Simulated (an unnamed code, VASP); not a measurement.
**TaC (Tantalcarbide) in two plane-wave programs**

One calculation is typed for both programs; each brings its own data sets and cutoff. How far apart do they land? The cell comes out of the VASP series on this material, whose earlier steps may have relaxed, scaled or displaced it; both programs get it as it stands.

Calculated with the unnamed code; plane waves, with VASP 6.6.1 beside it; relaxation of cell and atoms at PBEsol, spin-orbit coupling.

## Step 1: The starting structure

The structure is cubic, space group Fm-3m (No. 225). The conventional cell has a = 4.445 Å, b = 4.445 Å, c = 4.445 Å, α = 90.00°, β = 90.00°, γ = 90.00°. Nearest to Ta lie 6 C at 2.22 Å. Nearest to C lie 6 Ta at 2.22 Å. Farther neighbours are not listed.

## Step 2: VASP: relaxation of cell and atoms, PBEsol, spin-orbit coupling

The relaxed volume is the usual yardstick between codes: its relative difference is about their pressure difference at one cell divided by the bulk modulus.

Lines of VASP's logs that name or quote its potential files are left out.

The input, INCAR:

```
SYSTEM = TaC
PREC = Accurate
ENCUT = 520
EDIFF = 1E-06
NELM = 100
ISMEAR = 1
SIGMA = 0.15
LREAL = .FALSE.
ALGO = Normal
GGA = PS
LNONCOLLINEAR = .TRUE.
MAGMOM = 0 0 0 0 0 0
NBANDS = 26
GGA_COMPAT = .FALSE.
LASPH = .TRUE.
LSORBIT = .TRUE.
LMAXMIX = 4
LORBIT = 11
LWAVE = .FALSE.
LCHARG = .FALSE.
KPAR = 8
IBRION = 2
NSW = 50
ISIF = 3
EDIFFG = -0.006
```

The input, POSCAR:

```
TaC
1.0
    0.0000000000      2.2224931911      2.2224931911
    2.2224931911      0.0000000000      2.2224931911
    2.2224931911      2.2224931911      0.0000000000
Ta C
1 1
Direct
    0.0000000000      0.0000000000      0.0000000000
    0.5000000000      0.5000000000      0.5000000000
```

The input, KPOINTS:

```
Automatic mesh
0
Gamma
14 14 14
0 0 0
```

PAW data sets: Ta_pv and C (PBE family, release 64).

The run is started by

```
$ mpirun -np 8 vasp_ncl
```

Numbers of over 12 decimals in the logs are rounded to 6 here.

What it wrote:

```text
[banner, memory and clock lines left out]
running    8 mpi-ranks, on    1 nodes
 distrk:  each k-point on    1 cores,    8 groups
 distr:  one band on    1 cores,    1 groups

 POSCAR found type information on POSCAR TaC
 POSCAR found :  2 types and       2 ions
|                                                                             |
|           W    W    AA    RRRRR   N    N  II  N    N   GGGG   !!!           |
|           W    W   A  A   R    R  NN   N  II  NN   N  G    G  !!!           |
|           W    W  A    A  R    R  N N  N  II  N N  N  G       !!!           |
|           W WW W  AAAAAA  RRRRR   N  N N  II  N  N N  G  GGG   !            |
|           WW  WW  A    A  R   R   N   NN  II  N   NN  G    G                |
|           W    W  A    A  R    R  N    N  II  N    N   GGGG   !!!           |
|                                                                             |
|     For optimal performance we recommend to set                             |
|       NCORE = 2 up to number-of-cores-per-socket                            |
|     NCORE specifies how many cores store one orbital (NPAR=cpu/NCORE).      |
|     This setting can greatly improve the performance of VASP for DFT.       |
|     The default, NCORE=1 might be grossly inefficient on modern             |
|     multi-core architectures or massively parallel machines. Do your        |
|     Unfortunately you need to use the default for GW and RPA                |
|     calculations (for HF NCORE is supported but not extensively tested      |
|     yet).                                                                   |
|                                                                             |

|                                                                             |
|               ----> ADVICE to this user running VASP <----                  |
|                                                                             |
|     You enforced a specific xc type in the INCAR file but a different       |
|     [... a line on the potential file left out ...]
|     I HOPE YOU KNOW WHAT YOU ARE DOING!                                     |
|                                                                             |

 LDA part: xc-table for (Slater+PW92), standard interpolation
 POSCAR, INCAR and KPOINTS ok, starting setup
 FFT: planning ... GRIDC
 FFT: planning ... GRID_SOFT
 FFT: planning ... GRID
 WAVECAR not read
 entering main loop
       N       E                     dE             d eps       ncg     rms          rms(c)
DAV:   1     0.113945342477E+03    0.11395E+03   -0.78074E+03  5408   0.119E+03
DAV:   2    -0.217059259367E+02   -0.13565E+03   -0.12886E+03  6450   0.357E+02
DAV:   3    -0.273761756989E+02   -0.56702E+01   -0.55766E+01  6626   0.672E+01
DAV:   4    -0.274402309177E+02   -0.64055E-01   -0.63856E-01  6220   0.726E+00
DAV:   5    -0.274407574373E+02   -0.52652E-03   -0.52622E-03  6332   0.647E-01    0.257E+01
DAV:   6    -0.242402947034E+02    0.32005E+01   -0.82567E+00  6030   0.263E+01    0.929E+00
DAV:   7    -0.242097646286E+02    0.30530E-01   -0.49667E-01  5848   0.592E+00    0.629E+00
DAV:   8    -0.241819843777E+02    0.27780E-01   -0.12550E-01  6060   0.264E+00    0.153E+00
DAV:   9    -0.241745894281E+02    0.73949E-02   -0.16255E-02  6034   0.820E-01    0.240E-01
DAV:  10    -0.241746111987E+02   -0.21771E-04   -0.13159E-03  6408   0.295E-01    0.205E-01
DAV:  11    -0.241745265777E+02    0.84621E-04   -0.24996E-04  6128   0.172E-01    0.148E-02
DAV:  12    -0.241745218573E+02    0.47204E-05   -0.18042E-05  6334   0.445E-02    0.880E-03
DAV:  13    -0.241745213926E+02    0.46472E-06   -0.96160E-07  4290   0.102E-02
   1 F= -.24174521E+02 E0= -.24174300E+02  d E =-.241745E+02  mag=    -0.0000     0.0000    -0.0000
 curvature:   0.00 expect dE= 0.000E+00 dE for cont linesearch  0.000E+00
 trial: gam= 0.00000 g(F)=  0.311E-61 g(S)=  0.140E-05 ort = 0.000E+00 (trialstep = 0.100E+01)
 search vector abs. value=  0.140E-05
 reached required accuracy - stopping structural energy minimisation
```

OUTCAR, selected parts (step 2):

```text
ion  position               nearest neighbor table
   1  0.000  0.000  0.000-   2 2.22   2 2.22   2 2.22   2 2.22   2 2.22   2 2.22
   2  0.500  0.500  0.500-   1 2.22   1 2.22   1 2.22   1 2.22   1 2.22   1 2.22

  LATTYP: Found a face centered cubic cell.
 ALAT       =     4.4449863822

 Subroutine GETGRP returns: Found 48 space group operations
 (whereof 48 operations were pure point group operations)

The static configuration has the point symmetry O_h .

 Found    104 irreducible k-points:

   k-points           NKPTS =    104   k-points in BZ     NKDIM =    104   number of bands    NBANDS=     26

   dimension x,y,z NGX =    24 NGY =   24 NGZ =   24
   dimension x,y,z NGXF=    48 NGYF=   48 NGZF=   48

   ENCUT  =  520.0 eV  38.22 Ry    6.18 a.u.   5.84  5.84  5.84*2*pi/ulx,y,z

   NELECT =      15.0000    total number of electrons

 k-points in reciprocal lattice and weights: Automatic mesh
   0.00000000  0.00000000  0.00000000       0.000
   0.07142857  0.00000000  0.00000000       0.003
   0.14285714  0.00000000  0.00000000       0.003
   0.21428571  0.00000000  0.00000000       0.003
   0.28571429  0.00000000  0.00000000       0.003
   0.35714286  0.00000000  0.00000000       0.003
   0.42857143  0.00000000  0.00000000       0.003
   0.50000000  0.00000000  0.00000000       0.001
   0.07142857  0.07142857  0.00000000       0.002
[...]
-0.28571429  0.42857143  0.21428571       0.009
  -0.28571429  0.50000000  0.21428571       0.004

 average (electrostatic) potential at core
       1 -34.9486       2 -46.8826

 E-fermi :   8.3758

 k-point     1 :       0.0000    0.0000    0.0000
  band No.  band energies     occupation
    ...
     16       7.7103      1.00000
     17       7.9350      1.00013
     18       7.9350      1.00013
     19       7.9350      1.00013
     20       7.9350      1.00013
     21       8.9880     -0.00000
     22       8.9880     -0.00000
     23       8.9880     -0.00000
     24       8.9880     -0.00000
     25      14.9909      0.00000
    ...

 k-point     2 :       0.0714    0.0000    0.0000
  band No.  band energies     occupation
    ...
     16       7.3712      1.00000
     17       7.5163      1.00000
     18       7.5163      1.00000
     19       8.3008      0.87018
     20       8.3008      0.87018
     21      10.0099     -0.00000
     22      10.0099     -0.00000
     23      10.0238     -0.00000
     24      10.0238     -0.00000
     25      15.2705      0.00000
    ...

 k-point     3 :       0.1429    0.0000    0.0000
  band No.  band energies     occupation
    ...
     14       5.6185      1.00000
     15       7.6858      1.00000
     16       7.6858      1.00000
     17       7.7445      1.00000
     18       7.7445      1.00000
     19       8.7473     -0.00129
     20       8.7473     -0.00129
     21      11.5990      0.00000
     22      11.5990      0.00000
     23      11.6154      0.00000
    ...

  Total       -0.0043977     -0.0043977     -0.0043977      0.0000000      0.0000000     -0.0000000
  in kB       -0.3209105     -0.3209105     -0.3209105      0.0000000      0.0000000     -0.0000000
  external PRESSURE =      -0.3209105 kB  Pullay stress =       0.0000000 kB

  energy-cutoff  :      520.00
  volume of cell :       21.96
      direct lattice vectors                 reciprocal lattice vectors
     0.000000000  2.222493191  2.222493191    -0.224972568  0.224972568  0.224972568
     2.222493191  0.000000000  2.222493191     0.224972568 -0.224972568  0.224972568
     2.222493191  2.222493191  0.000000000     0.224972568  0.224972568 -0.224972568

 POSITION                                       TOTAL-FORCE (eV/Angst)
 -----------------------------------------------------------------------------------
      0.00000      0.00000      0.00000        -0.000000      0.000000     -0.000000
      2.22249      2.22249      2.22249         0.000000     -0.000000      0.000000
 -----------------------------------------------------------------------------------
    total drift:                                0.000000     -0.000000     -0.000000

  FREE ENERGIE OF THE ION-ELECTRON SYSTEM (eV)
  ---------------------------------------------------
  free  energy   TOTEN  =       -24.1745213926 eV

  energy  without entropy=      -24.1738576063  energy(sigma->0) =      -24.17430013

 reached required accuracy - stopping structural energy minimisation

 Spin-Orbit-Coupling matrix elements
 Ion:    1  E_soc:     -1.2983177
 Ion:    2  E_soc:     -0.0002254

 total charge
# of ion       s       p       d       tot
------------------------------------------
    1        0.303   6.279   2.422   9.004
    2        0.861   1.574   0.000   2.435
--------------------------------------------------
tot          1.164   7.853   2.422  11.439

 magnetization (x)
# of ion       s       p       d       tot
------------------------------------------
    1       -0.000   0.000  -0.000  -0.000
    2        0.000   0.000   0.000   0.000
--------------------------------------------------
tot         -0.000   0.000  -0.000  -0.000

 magnetization (y)
# of ion       s       p       d       tot
------------------------------------------
    1        0.000   0.000   0.000   0.000
    2       -0.000  -0.000   0.000  -0.000
--------------------------------------------------
tot         -0.000  -0.000   0.000  -0.000

 magnetization (z)
# of ion       s       p       d       tot
------------------------------------------
    1        0.000  -0.000   0.000   0.000
    2       -0.000   0.000   0.000   0.000
--------------------------------------------------
tot         -0.000  -0.000   0.000   0.000

[... 3 further parts left out ...]
```

CONTCAR:

```
TaC
   1.00000000000000
     0.0000000000000000    2.2224931910999999    2.2224931910999999
     2.2224931910999999    0.0000000000000000    2.2224931910999999
     2.2224931910999999    2.2224931910999999    0.0000000000000000
  Ta              C
     1     1
Direct
     0.0000000000000000    0.0000000000000000    0.0000000000000000
     0.5000000000000000    0.5000000000000000    0.5000000000000000
```

This run has no spin polarisation. Its electron count is odd, so without a moment it is a metal by construction. The run keeps the 48 symmetry operations of its start, so it cannot find a distortion of lower symmetry.

(Part 1 of 2 ends here.)

[Lines on the potential files, build, host, timing and source positions are cut from VASP's logs without a mark.]

[Logs are printed without paths, hosts, clocks, repeated set-up lines and the standing remarks that a program may print on its own settings, such as how far it seeks lower states.]

[Hosts, paths, dates, database ids (printed as entryN), source tags and the programs' standing remarks are cut or masked in the printed files.]
